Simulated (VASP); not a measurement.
**Mg3Sb2 (a-la2o3): computed properties**

Level of theory: LDA (Ceperley-Alder, Perdew-Zunger), VASP's LDA PAW potentials (set 64) (plane waves; VASP 6.6.1).

space group: P-3m1 (164)
cell: a = b = 4.5028 Å, c = 7.1037 Å, α = β = 90.00°, γ = 120.00°
volume per atom: 24.95 Å³/atom
band gap (over mesh and band path): 0.14 eV
smallest direct gap (over mesh and band path): 1.19 eV
band-edge character: indirect, Γ to K
density: 4.21 g/cm³
optical Γ-point spectrum: 76 (×2), 119, 137 (×2), 153, 223, 227 (×2), 247 (×2), 251 cm⁻¹

```cif
data_Mg3Sb2
_chemical_formula_sum 'Mg3 Sb2'
_space_group_name_H-M_alt 'P-3m1'
_space_group_IT_number 164
_space_group_name_Hall '-P 3 2"'
_cell_length_a 4.50279
_cell_length_b 4.50279
_cell_length_c 7.10369
_cell_angle_alpha 90.000
_cell_angle_beta 90.000
_cell_angle_gamma 120.000
loop_
_atom_site_label
_atom_site_type_symbol
_atom_site_symmetry_multiplicity
_atom_site_Wyckoff_symbol
_atom_site_fract_x
_atom_site_fract_y
_atom_site_fract_z
_atom_site_occupancy
Mg1 Mg 1 a 0.00000 0.00000 0.00000 1
Mg2 Mg 2 d 0.66667 0.33333 0.36734 1
Sb1 Sb 2 d 0.33333 0.66667 0.22413 1
```

Measured: a 4.562 Å at 299 K (computed value off by -1.3 %), c 7.229 Å at 299 K (computed value off by -1.7 %), as given by arXiv:1807.00599. The calculation is for a static lattice, while the measured a, c hold thermal and zero-point effects, which are part of the difference.   Unless said otherwise, spin-orbit coupling is left out, though it shifts the bands of the heavy elements here.

The compound is Mg3Sb2 in the a-la2o3 structure. It was relaxed first. Symmetry was kept, so distortions that lower it aren't found.
